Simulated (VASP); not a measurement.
# ZrHg3 in VASP: a series of runs, part 2 of 2

VASP 6.6.1. Earlier steps stand in the parts before.

**6. Single point, PBEsol (equal xx and yy strain of -2 %)**

File INCAR:

```
ALGO = Normal ; EDIFF = 1E-7
ENCUT = 520 ; GGA = PS
ISIF = 2 ; ISMEAR = -1
LASPH = T ; LCHARG = F
LREAL = F ; LWAVE = F
NBANDS = 32 ; NELM = 60
PREC = Accurate ; SIGMA = 0.05
```

File KPOINTS:

```
k-points
0
Gamma
  8 8 8
```

File POSCAR:

```
ZrHg3
1.0
    4.2778960000      0.0000000000      0.0000000000
    0.0000000000      4.2778960000      0.0000000000
    0.0000000000      0.0000000000      4.3652000000
Zr Hg
1 3
Direct
    0.0000000000      0.0000000000      0.0000000000
    0.0000000000      0.5000000000      0.5000000000
    0.5000000000      0.0000000000      0.5000000000
    0.5000000000      0.5000000000      0.0000000000
```

Potentials or basis: VASP PAW PBE potentials, release 64 (Zr_sv, Hg).

On the command line:

```sh
$ cat potpaw_PBE.64/Zr_sv/POTCAR potpaw_PBE.64/Hg/POTCAR > POTCAR
$ mpirun -np 1 vasp_std > vasp.out
```

OUTCAR:

```text
EDIFF = 1E-7
   ENCUT = 520
   GGA = PS
   ISIF = 2
   ISMEAR = -1
   LASPH = T
   LREAL = F
   NELM = 60
   PREC = Accurate

 ion  position               nearest neighbor table
   1  0.000  0.000  0.000-   4 3.02   4 3.02   4 3.02   4 3.02   3 3.06   2 3.06   3 3.06   2 3.06
                             3 3.06   2 3.06   3 3.06   2 3.06
   2  0.000  0.500  0.500-   3 3.02   3 3.02   3 3.02   3 3.02   4 3.06   1 3.06   1 3.06   1 3.06
                             4 3.06   4 3.06   4 3.06   1 3.06
   3  0.500  0.000  0.500-   2 3.02   2 3.02   2 3.02   2 3.02   4 3.06   1 3.06   4 3.06   4 3.06
                             1 3.06   4 3.06   1 3.06   1 3.06
   4  0.500  0.500  0.000-   1 3.02   1 3.02   1 3.02   1 3.02   3 3.06   2 3.06   3 3.06   3 3.06
                             3 3.06   2 3.06   2 3.06   2 3.06

  LATTYP: Found a simple tetragonal cell.
 ALAT       =     4.2778960000
 C/A-ratio  =     1.0204081633

  Lattice vectors:

 A1 = (   4.2778960000,   0.0000000000,   0.0000000000)
 A2 = (   0.0000000000,   4.2778960000,   0.0000000000)
 A3 = (   0.0000000000,   0.0000000000,   4.3652000000)

Analysis of symmetry for initial positions (statically):
=====================================================================
 Subroutine PRICEL returns:
 Original cell was already a primitive cell.

 Routine SETGRP: Setting up the symmetry group for a
 simple tetragonal supercell.

 Subroutine GETGRP returns: Found 16 space group operations
 (whereof 16 operations were pure point group operations)
 out of a pool of 16 trial point group operations.

The static configuration has the point symmetry D_4h.

Analysis of symmetry for dynamics (positions and initial velocities):
=====================================================================
 Subroutine PRICEL returns:
 Original cell was already a primitive cell.

 Routine SETGRP: Setting up the symmetry group for a
 simple tetragonal supercell.

 Subroutine GETGRP returns: Found 16 space group operations
 (whereof 16 operations were pure point group operations)
 out of a pool of 16 trial point group operations.

The dynamic configuration has the point symmetry D_4h.

 Subroutine INISYM returns: Found 16 space group operations
 (whereof 16 operations are pure point group operations),
 and found     1 'primitive' translations

----------------------------------------------------------------------------------------

                                     Primitive cell

  volume of cell :      79.8849

  direct lattice vectors                    reciprocal lattice vectors
     4.277896000  0.000000000  0.000000000     0.233759773  0.000000000  0.000000000
     0.000000000  4.277896000  0.000000000     0.000000000  0.233759773  0.000000000
     0.000000000  0.000000000  4.365200000     0.000000000  0.000000000  0.229084578

  length of vectors
     4.277896000  4.277896000  4.365200000     0.233759773  0.233759773  0.229084578

  position of ions in fractional coordinates (direct lattice)
     0.000000000  0.000000000  0.000000000
     0.000000000  0.500000000  0.500000000
     0.500000000  0.000000000  0.500000000
     0.500000000  0.500000000  0.000000000

  ion indices of the primitive-cell ions
   primitive index   ion index
                 1           1
                 2           2
                 3           3
                 4           4

----------------------------------------------------------------------------------------

 KPOINTS: k-points

Automatic generation of k-mesh.
 Grid dimensions read from file:
 generate k-points for:    8    8    8

 Generating k-lattice:

  Cartesian coordinates                     Fractional coordinates (reciprocal lattice)
     0.029219972  0.000000000  0.000000000     0.125000000  0.000000000  0.000000000
     0.000000000  0.029219972  0.000000000     0.000000000  0.125000000  0.000000000
     0.000000000  0.000000000  0.028635572     0.000000000  0.000000000  0.125000000

  Length of vectors
     0.029219972  0.029219972  0.028635572

  Shift w.r.t. Gamma in fractional coordinates (k-lattice)
     0.000000000  0.000000000  0.000000000

 Subroutine IBZKPT returns following result:
 ===========================================

 Found     75 irreducible k-points:

 Following reciprocal coordinates:
            Coordinates               Weight
  0.000000  0.000000  0.000000      1.000000
  0.125000  0.000000  0.000000      4.000000
  0.250000  0.000000  0.000000      4.000000
  0.375000  0.000000  0.000000      4.000000
  0.500000  0.000000  0.000000      2.000000
  0.125000  0.125000  0.000000      4.000000
[... 16 lines left out ...]
  0.375000  0.125000  0.125000     16.000000
  0.500000  0.125000  0.125000      8.000000
 [... further k-points ...]
   k-points           NKPTS =     75   k-points in BZ     NKDIM =     75   number of bands    NBANDS=     32
   number of dos      NEDOS =    301   number of ions     NIONS =      4
   total plane-waves  NPLWV =  32768
   dimension x,y,z NGX =    32 NGY =   32 NGZ =   32
   dimension x,y,z NGXF=    64 NGYF=   64 NGZF=   64
   ions per type =               1   3
   NGX,Y,Z   is equivalent  to a cutoff of  12.44, 12.44, 12.19 a.u.
   NGXF,Y,Z  is equivalent  to a cutoff of  24.87, 24.87, 24.37 a.u.
 SYSTEM =  unknown system
   PREC   = accura    normal or accurate (medium, high low for compatibility)
   ISTART =      0    job   : 0-new  1-cont  2-samecut
   ICHARG =      2    charge: 1-file 2-atom 10-const
   ISPIN  =      1    spin polarized calculation?
   LNONCOLLINEAR =      F non collinear calculations
   LSORBIT =      F    spin-orbit coupling
   LASPH  =      T    aspherical Exc in radial PAW
   ENCUT  =  520.0 eV  38.22 Ry    6.18 a.u.   7.95  7.95  8.12*2*pi/ulx,y,z
   NELM   =     60;   NELMIN=  2; NELMDL= -5     # of ELM steps
   EDIFF  = 0.1E-06   stopping-criterion for ELM
   LREAL  =      F    real-space projection
   EDIFFG = 0.1E-05   stopping-criterion for IOM
   NSW    =      0    number of steps for IOM
   IBRION =     -1    ionic relax: 0-MD 1-quasi-New 2-CG
   NFREE  =      0    steps in history (QN), initial steepest desc. (CG)
   ISIF   =      2    stress and relaxation
   ISYM   =      2    0-nonsym 1-usesym 2-fastsym
   POTIM  = 0.5000    time-step for ionic-motion
   TEBEG  =    0.0;   TEEND  =   0.0 temperature during run
   PSTRESS=    0.0 pullay stress
   NELECT =      48.0000    total number of electrons
   NUPDOWN=      -1.0000    fix difference up-down
   EMIN   =  10.00;   EMAX   =-10.00  energy-range for DOS
   EFERMI =   0.00;   METHOD = LEGACY
   ISMEAR =    -1;   SIGMA  =   0.05  broadening in eV -4-tet -1-fermi 0-gaus
   EFERMI_NEDOS =   21; number of points for ismear=-14 and -15
   IALGO  =     38    algorithm
   IMIX   =      4    mixing-type and parameters
     AMIX     =   0.40;   BMIX     =  1.00
     AMIX_MAG =   1.60;   BMIX_MAG =  1.00
  volume/ion in A,a.u.               =      19.97       134.77
  Fermi-wavevector in a.u.,A,eV,Ry     =   1.381445  2.610553 25.965240  1.908391
  Thomas-Fermi vector in A             =   2.506229
   LORBIT       =      0    0 simple, 1 ext, 2 COOP (PROOUT), +10 PAW based schemes
   GGA     = PS    functional components
   LHFCALC =     F    Hartree Fock is set to
   AEXX    =    0.0000 exact exchange contribution
   IVDW    =     0    specifies the selected vdW correction
   LEPSILON=     F    determine dielectric tensor
   LRPA    =     F    only Hartree local field effects (RPA)
 non-spin polarized calculation
  energy-cutoff  :      520.00
  volume of cell :       79.88
 maximum number of plane-waves:      2208
 NGX is ok and might be reduce to    32
   NGX = 15   NGY = 15   NGZ = 17

 number of electron      48.0000006 magnetization

 Free energy of the ion-electron system (eV)
  ---------------------------------------------------
  ext. energy  EPLUGINS =         0.00000000
  ---------------------------------------------------
  free energy    TOTEN  =       -11.50338175 eV

  energy without entropy =      -11.47373524  energy(sigma->0) =      -11.48855850

 E-fermi :   5.7110     XC(G=0): -11.9984

 val. band max:        5.7043887639   @ k =   0.2500   0.2500   0.2500
 cond. band min:       5.7134637409   @ k =   0.2500   0.0000   0.1250
 fundamental gap:      0.0090749770
 Fermi energy:         5.7109620597

 k-point     1 :       0.0000    0.0000    0.0000
  band No.  band energies     occupation
      1     -43.3734      2.00000
      2     -21.4461      2.00000
      3     -21.4299      2.00000
      4     -21.4299      2.00000
      5      -4.1727      2.00000
      6      -2.9196      2.00000
[... 829 lines left out ...]
     31      12.2169      0.00000
     32      13.6460      0.00000

 [... further k-points ...]
[... 5 lines left out ...]
  --------------------------------------------------------------------------------------
  -------------------------------------------------------------------------------------
  Total        2.5543524      2.5543524      2.3510533      0.0000000      0.0000000      0.0000000
  in kB       51.2302882     51.2302882     47.1529061      0.0000000      0.0000000      0.0000000
  external PRESSURE =      49.8711608 kB  Pullay stress =       0.0000000 kB

 VOLUME and BASIS-vectors are now :
 -----------------------------------------------------------------------------
  energy-cutoff  :      520.00
  volume of cell :       79.88
      direct lattice vectors                 reciprocal lattice vectors
     4.277896000  0.000000000  0.000000000     0.233759773  0.000000000  0.000000000
     0.000000000  4.277896000  0.000000000     0.000000000  0.233759773  0.000000000
     0.000000000  0.000000000  4.365200000     0.000000000  0.000000000  0.229084578

 POSITION                                       TOTAL-FORCE (eV/Angst)
 -----------------------------------------------------------------------------------
      0.00000      0.00000      0.00000         0.000000      0.000000      0.000000
      0.00000      2.13895      2.18260         0.000000      0.000000      0.000000
      2.13895      0.00000      2.18260         0.000000      0.000000      0.000000
      2.13895      2.13895      0.00000         0.000000      0.000000      0.000000
 -----------------------------------------------------------------------------------
    total drift:                                0.000000     -0.000000     -0.000000

  FREE ENERGIE OF THE ION-ELECTRON SYSTEM (eV)
  ---------------------------------------------------
  free  energy   TOTEN  =       -11.5033817489 eV

  energy  without entropy=      -11.4737352448  energy(sigma->0) =      -11.48855850
```

Run time: 86 s. Hardware: 1 thread of Intel Xeon 6975P-C, shared host; peak memory 0.29 GiB.

What came out:

| Property | Result |
| --- | --- |
| Free energy | -11.5034 eV |
| Pressure | 5.0 GPa |
| Band gap on the k mesh | zero (band 24 reaches 6.51 eV, above the bottom of band 25 at 4.41 eV) |

Levels at points of the mesh, in eV from the Fermi level:
```csv
k point,band 22,band 23,band 24,band 25,band 26,band 27
"(0.00, 0.00, 0.00)",-0.70,-0.18,0.11,0.11,2.31,2.31
"(0.50, 0.00, 0.00)",-0.64,-0.53,-0.18,0.71,1.61,2.15
"(0.50, 0.50, 0.00)",-3.47,-3.11,0.15,0.15,1.83,2.84
"(0.00, 0.00, 0.50)",-0.49,-0.49,-0.09,0.92,1.38,2.26
"(0.50, 0.00, 0.50)",-3.60,-3.10,0.16,0.24,1.71,2.66
"(0.50, 0.50, 0.50)",-2.57,-2.41,-1.38,-1.30,-1.30,2.37
```

Caveat: the cell differs from its parent crystal (equal xx and yy strain of -2 %); the PAW data sets were made with another functional, which shifts forces and pressure a little; spin-orbit coupling is left out, which moves the levels of the heavy elements.

**7. Overview**

```tsv
cell	gap on the mesh (eV)	pressure (GPa)
a = 4.366 Å, angles 91.1°, 4 atoms	none	0.4
a = 4.365 Å, angles 90.6°, 4 atoms	none	0.3
a = 4.365 Å, angles 89.4°, 4 atoms	none	0.3
a = 4.366 Å, angles 88.8°, 4 atoms	none	0.4
a = 4.278, b = 4.278, c = 4.365 Å, 4 atoms	none	5.0
```

Alike in all rows: task single point; level PBEsol; potentials or basis VASP PAW PBE potentials, release 64 (Zr_sv, Hg); no spin polarisation; k mesh 8 × 8 × 8; cutoff (eV) 520; smearing fermi-dirac 0.05 eV.

Caveats: the PAW data sets were made with another functional, which shifts forces and pressure a little; spin-orbit coupling is left out, which moves the levels of the heavy elements.

Absolute energies hang on the potentials; compare differences alone.
